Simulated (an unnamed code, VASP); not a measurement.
# CuF2 in two plane-wave programs, part 2 of 2

Aim: how closely do two programs agree when they are given the same cell, functional and k mesh? The two relaxations start from unlike cells of this crystal (the structure described is the unnamed code's start), so only their ends are compared.

VASP 6.6.1 and the unnamed code.

So far: Set-up; the unnamed code: relaxation of cell and atoms, LDA.

## 3. VASP: relaxation of cell and atoms, LDA

Level of this step: LDA, spin-polarised from an antiferromagnetic start; plane waves and PAW (Cu, F) (VASP).

Its own start cell and the same functional (in two slightly different forms), mesh and smearing now go to VASP, with its own data sets.

Lines of VASP's logs that name or quote its potential files are left out.

File INCAR:

```
SYSTEM = CuF2
PREC = Accurate
ENCUT = 600
EDIFF = 1E-07
NELM = 200
ISMEAR = 0
SIGMA = 0.01
LREAL = .FALSE.
ALGO = Normal
GGA = PW92
NBANDS = 34
ISPIN = 2
MAGMOM = 0.51 -0.51 0 -0 0 -0
LASPH = .TRUE.
LMAXMIX = 4
LORBIT = 11
LWAVE = .FALSE.
LCHARG = .FALSE.
ISIF = 3
IBRION = 2
NSW = 80
EDIFFG = -0.005
GGA_COMPAT = .FALSE.
NELMIN = 4
KPAR = 2
```

File POSCAR:

```
CuF2
1.0
    3.2013953593      0.0000000000     -0.0265351881
    0.0000000000      4.4971035106      0.0000000000
   -2.7232810813      0.0000000000      4.5061803223
Cu F
2 4
Direct
    0.0000000461      0.0000000000      0.0000000548
    0.0000000461      0.5000000000      0.5000000548
    0.2565195950      0.2960403620      0.2956435682
    0.7434804971      0.7960403620      0.2043565416
    0.7434804971      0.7039596380      0.7043565416
    0.2565195950      0.2039596380      0.7956435682
```

File KPOINTS:

```
Automatic mesh
0
Gamma
10 6 6
0 0 0
```

The projector-augmented-wave data sets are Cu and F (LDA family, release 64).

On the command line:

```
$ mpirun -np 2 vasp_std
```

Numbers of over 12 decimals in the logs are rounded to 6 here.

The program printed:

```text
[banner, memory and clock lines left out]
running    2 mpi-ranks, on    1 nodes
 distrk:  each k-point on    1 cores,    2 groups
 distr:  one band on    1 cores,    1 groups

 POSCAR found type information on POSCAR CuF
 POSCAR found :  2 types and       6 ions
|                                                                             |
|               ----> ADVICE to this user running VASP <----                  |
|                                                                             |
|     You enforced a specific xc type in the INCAR file but a different       |
|     [... a line on the potential file left out ...]
|     I HOPE YOU KNOW WHAT YOU ARE DOING!                                     |
|                                                                             |

 LDA part: xc-table for (Slater(with rela. corr.)+PW92), standard interpolation
 POSCAR, INCAR and KPOINTS ok, starting setup
 FFT: planning ... GRIDC
 FFT: planning ... GRID_SOFT
 FFT: planning ... GRID
 WAVECAR not read
 entering main loop
       N       E                     dE             d eps       ncg     rms          rms(c)
DAV:   1     0.639772611785E+03    0.63977E+03   -0.27074E+04 18406   0.240E+03
DAV:   2     0.606594251156E+02   -0.57911E+03   -0.53059E+03 18238   0.530E+02
DAV:   3    -0.288895558983E+02   -0.89549E+02   -0.85725E+02 19870   0.221E+02
DAV:   4    -0.329475205319E+02   -0.40580E+01   -0.40197E+01 24724   0.504E+01
DAV:   5    -0.330056440404E+02   -0.58124E-01   -0.58043E-01 22472   0.587E+00    0.152E+01
DAV:   6    -0.283045651601E+02    0.47011E+01   -0.29485E+01 23628   0.102E+02    0.717E+00
DAV:   7    -0.276958147795E+02    0.60875E+00   -0.45400E+00 24790   0.741E+01    0.285E+00
DAV:   8    -0.276572549723E+02    0.38560E-01   -0.61613E-01 25658   0.629E+00    0.141E+00
DAV:   9    -0.276060420764E+02    0.51213E-01   -0.48549E-02 28526   0.758E+00    0.804E-01
DAV:  10    -0.276097192017E+02   -0.36771E-02   -0.19337E-02 26552   0.194E+00    0.499E-01
DAV:  11    -0.276091646618E+02    0.55454E-03   -0.62900E-03 26112   0.281E+00    0.128E-01
DAV:  12    -0.276091189012E+02    0.45761E-04   -0.13978E-03 27816   0.792E-01    0.915E-02
DAV:  13    -0.276090935844E+02    0.25317E-04   -0.23170E-04 26944   0.398E-01    0.270E-02
DAV:  14    -0.276090914931E+02    0.20913E-05   -0.25082E-05 26816   0.619E-02    0.132E-02
DAV:  15    -0.276090928950E+02   -0.14019E-05   -0.10829E-05 25340   0.625E-02    0.633E-03
DAV:  16    -0.276090926657E+02    0.22930E-06   -0.99882E-07 20258   0.223E-02    0.318E-03
DAV:  17    -0.276090926398E+02    0.25903E-07   -0.63633E-07 11310   0.108E-02
   1 F= -.27609093E+02 E0= -.27609056E+02  d E =-.276091E+02  mag=     0.0000
[...]
2 F= -.27609128E+02 E0= -.27609091E+02  d E =-.351795E-04  mag=     0.0000
[...]
3 F= -.27609124E+02 E0= -.27609087E+02  d E =-.317448E-04  mag=     0.0000
[...]
4 F= -.27609129E+02 E0= -.27609092E+02  d E =-.358671E-04  mag=     0.0000
[...]
5 F= -.27609129E+02 E0= -.27609092E+02  d E =-.368092E-04  mag=     0.0000
 curvature:  -0.96 expect dE=-0.289E-04 dE for cont linesearch -0.142E-06
 trial: gam= 0.60420 g(F)=  0.458E-05 g(S)=  0.255E-04 ort =-0.284E-05 (trialstep = 0.105E+01)
 search vector abs. value=  0.466E-04
 bond charge predicted
       N       E                     dE             d eps       ncg     rms          rms(c)
DAV:   1    -0.276092491018E+02   -0.11965E-03   -0.88067E-03 17790   0.692E-01    0.788E-02
DAV:   2    -0.276091920058E+02    0.57096E-04   -0.38416E-04 25724   0.296E-01    0.426E-02
DAV:   3    -0.276091635790E+02    0.28427E-04   -0.46419E-05 25882   0.120E-01    0.146E-02
DAV:   4    -0.276091598401E+02    0.37389E-05   -0.70711E-06 27014   0.573E-02    0.517E-03
DAV:   5    -0.276091599490E+02   -0.10889E-06   -0.33492E-06 26582   0.159E-02    0.295E-03
DAV:   6    -0.276091599526E+02   -0.36962E-08   -0.10315E-07  9776   0.910E-03
   6 F= -.27609160E+02 E0= -.27609123E+02  d E =-.305036E-04  mag=     0.0000
 trial-energy change:   -0.000031  1 .order   -0.000023   -0.000030   -0.000017
 step:   1.3199(harm=  2.4774)  dis= 0.00036  next Energy=   -27.609162 (dE=-0.329E-04)
 reached required accuracy - stopping structural energy minimisation
```

Parts of OUTCAR (step 3):

```text
ion  position               nearest neighbor table
   1  0.000  0.000  0.000-   5 1.88   3 1.88   6 1.90   4 1.90   4 2.23   6 2.23
   2  0.000  0.500  0.500-   4 1.88   6 1.88   3 1.90   5 1.90   5 2.23   3 2.23
   3  0.257  0.296  0.296-   1 1.88   2 1.90   2 2.23
   4  0.743  0.796  0.204-   2 1.88   1 1.90   1 2.23
   5  0.743  0.704  0.704-   1 1.88   2 1.90   2 2.23
   6  0.257  0.204  0.796-   2 1.88   1 1.90   1 2.23

  LATTYP: Found a simple monoclinic cell.
 ALAT       =     3.2015053276
 B/A-ratio  =     1.4046840628
 C/A-ratio  =     1.4071779005
 COS(beta)  =    -0.0978824487

 Subroutine GETGRP returns: Found  4 space group operations
 (whereof  2 operations were pure point group operations)

The static configuration has the point symmetry S_2 .
 The point group associated with its full space group is C_2h.

 Found    128 irreducible k-points:

   k-points           NKPTS =    128   k-points in BZ     NKDIM =    128   number of bands    NBANDS=     34

   dimension x,y,z NGX =    28 NGY =   36 NGZ =   42
   dimension x,y,z NGXF=    56 NGYF=   72 NGZF=   84

   ENCUT  =  600.0 eV  44.10 Ry    6.64 a.u.   6.39  8.98 10.52*2*pi/ulx,y,z

   NELECT =      50.0000    total number of electrons

 k-points in reciprocal lattice and weights: Automatic mesh
   0.00000000  0.00000000  0.00000000       0.003
   0.10000000  0.00000000  0.00000000       0.006
   0.20000000  0.00000000  0.00000000       0.006
   0.30000000  0.00000000  0.00000000       0.006
   0.40000000  0.00000000  0.00000000       0.006
   0.50000000  0.00000000  0.00000000       0.003
   0.00000000  0.16666667  0.00000000       0.006
   0.10000000  0.16666667  0.00000000       0.011
   0.20000000  0.16666667  0.00000000       0.011
[...]
0.40000000  0.50000000  0.50000000       0.006
   0.50000000  0.50000000  0.50000000       0.003

 average (electrostatic) potential at core
       1 -69.4969       2 -69.4969       3 -77.0124       4 -77.0124       5 -77.0123
       6 -77.0123

 E-fermi :   1.9612

 spin component 1
 k-point     1 :       0.0000    0.0000    0.0000
  band No.  band energies     occupation
    ...
     21       0.3367      1.00000
     22       0.6726      1.00000
     23       1.0458      1.00000
     24       1.6821      1.00000
     25       1.9449      0.98945
     26       2.7739      0.00000
     27       5.2622      0.00000
     28      10.5584      0.00000
     29      10.6441      0.00000
     30      11.9472      0.00000
    ...

 k-point     2 :       0.1000    0.0000    0.0000
  band No.  band energies     occupation
    ...
     21       0.4275      1.00000
     22       0.7876      1.00000
     23       1.0152      1.00000
     24       1.5789      1.00000
     25       1.8367      1.00000
     26       2.7536      0.00000
     27       5.6254      0.00000
     28      10.7835      0.00000
     29      10.8727      0.00000
     30      12.0986      0.00000
    ...

 k-point     3 :       0.2000    0.0000    0.0000
  band No.  band energies     occupation
    ...
     21       0.5849      1.00000
     22       0.9391      1.00000
     23       1.0686      1.00000
     24       1.3005      1.00000
     25       1.5701      1.00000
     26       2.7199      0.00000
     27       6.5940      0.00000
     28      11.0314      0.00000
     29      11.6374      0.00000
     30      12.5187      0.00000
    ...

 k-point     4 :       0.3000    0.0000    0.0000
  band No.  band energies     occupation
    ...
     21       0.7064      1.00000
     22       0.8646      1.00000
     23       0.9604      1.00000
     24       1.1435      1.00000
     25       1.5340      1.00000
     26       2.7110      0.00000
     27       7.8974      0.00000
     28      11.1936      0.00000
     29      12.2581      0.00000
     30      12.7191      0.00000
    ...

 k-point     5 :       0.4000    0.0000    0.0000
  band No.  band energies     occupation
    ...
     21       0.6785      1.00000
     22       0.7631      1.00000
     23       0.8615      1.00000
     24       0.9355      1.00000
     25       1.8118      1.00000
     26       2.7283      0.00000
     27       9.2973      0.00000
     28      11.3091      0.00000
     29      11.8540      0.00000
     30      12.0846      0.00000
    ...

 k-point     6 :       0.5000    0.0000    0.0000
  band No.  band energies     occupation
    ...
     21       0.6051      1.00000
     22       0.7156      1.00000
     23       0.8592      1.00000
     24       0.9134      1.00000
     25       1.9305      0.99999
     26       2.7414      0.00000
     27      10.3884      0.00000
     28      11.0058      0.00000
     29      11.5199      0.00000
     30      11.5729      0.00000
    ...

  Total       -0.0006800     -0.0072339     -0.0029313      0.0000000      0.0000000      0.0175949
  in kB       -0.0168565     -0.1793158     -0.0726622      0.0000000      0.0000000      0.4361478
  external PRESSURE =      -0.0896115 kB  Pullay stress =       0.0000000 kB

  energy-cutoff  :      600.00
  volume of cell :       64.63
      direct lattice vectors                 reciprocal lattice vectors
     3.202195383  0.000000000 -0.024314813     0.313724027  0.000000000  0.189416606
     0.000000000  4.499666547  0.000000000     0.000000000  0.222238690  0.000000000
    -2.720834066  0.000000000  4.506421240     0.001692727  0.000000000  0.222927591

 POSITION                                       TOTAL-FORCE (eV/Angst)
 -----------------------------------------------------------------------------------
     -0.00000      4.49967      0.00000        -0.000000      0.000000      0.000000
     -1.36042      2.24983      2.25321         0.000000      0.000000      0.000000
      0.01661      1.33217      1.32602        -0.002043     -0.002111     -0.003350
      1.82516      3.58200      0.90288         0.002043     -0.002111      0.003350
      0.46475      3.16750      3.15609         0.002043      0.002111      0.003350
     -1.34380      0.91767      3.57923        -0.002043      0.002111     -0.003350
 -----------------------------------------------------------------------------------
    total drift:                               -0.000030     -0.000123     -0.000890

  FREE ENERGIE OF THE ION-ELECTRON SYSTEM (eV)
  ---------------------------------------------------
  free  energy   TOTEN  =       -27.6091599526 eV

  energy  without entropy=      -27.6090868406  energy(sigma->0) =      -27.60912340

 reached required accuracy - stopping structural energy minimisation

 total charge
# of ion       s       p       d       tot
------------------------------------------
    1        0.318   0.376   9.116   9.810
    2        0.318   0.376   9.116   9.810
    3        1.726   4.328   0.000   6.054
    4        1.726   4.328   0.000   6.054
    5        1.726   4.328   0.000   6.054
    6        1.726   4.328   0.000   6.054
--------------------------------------------------
tot          7.540  18.066  18.231  43.838

 magnetization (x)
# of ion       s       p       d       tot
------------------------------------------
    1       -0.003  -0.003   0.486   0.480
    2        0.003   0.003  -0.486  -0.480
    3        0.000  -0.001   0.000  -0.001
    4       -0.000   0.001   0.000   0.001
    5        0.000  -0.001   0.000  -0.001
    6       -0.000   0.001   0.000   0.001
--------------------------------------------------
tot          0.000   0.000   0.000   0.000

[... 1 further part left out ...]
```

Oxides and halides of Cu are often magnetic insulators, and a metal at this level, without U or exact exchange, may be an artefact.

## 4. Comparison

Known differences besides the potentials themselves: VASP starts from the moments at which the unnamed code ended; the data sets hold 66 valence electrons in the unnamed code (on its default PAW (the set named soft_2) files) and 50 in VASP; the cutoff is 420 eV in the unnamed code and 600 eV in VASP; VASP's log shows a relativistic correction to its local exchange, the unnamed code's none; the unnamed code adds a Pulay correction to the stress that steers its cell, VASP none; site moments are counted in spheres of each program's own size. Total energies have different zeros and are not compared.

Both answers:

| quantity | unnamed code | VASP | difference |
| --- | --- | --- | --- |
| volume (Å³) | 65.08 | 64.63 | +0.68 % |
| edge a after relaxation, in the typed setting (Å) | 3.241 | 3.202 | +1.20 % |
| edge b after relaxation, in the typed setting (Å) | 4.488 | 4.500 | -0.26 % |
| edge c after relaxation, in the typed setting (Å) | 5.233 | 5.264 | -0.59 % |
| moment on Cu1 (μB) | 0.52 | 0.48 | +0.04 |
| moment on Cu2 (μB) | -0.52 | -0.48 | -0.04 |

## 5. What came out

| Item | Value |
| --- | --- |
| difference in edge a after relaxation, in the typed setting (relaxation of cell and atoms, LDA) | 1.2 % |

In words: The difference in edge a after relaxation, in the typed setting is 1.2 % (relaxation of cell and atoms, LDA), at about the 1.2 % picked in this series as the mark of a large difference, as far as the stopping tolerances let one tell. The data sets hold unlike numbers of valence electrons (66 in the unnamed code and 50 in VASP), so part of the differences may come from the potentials. Such differences can come from data sets, numerical settings and the points named under the comparisons, not from the functional's error against experiment.

[Lines on the potential files, build, host, timing and source positions are cut from VASP's logs without a mark.]

[Logs are printed without paths, hosts, clocks, repeated set-up lines and the standing remarks that a program may print on its own settings, such as how far it seeks lower states.]

[Hosts, paths, dates, database ids (printed as entryN), source tags and the programs' standing remarks are cut or masked in the printed files.]

[VASP runs that did not converge can be left out without a line of their own.]
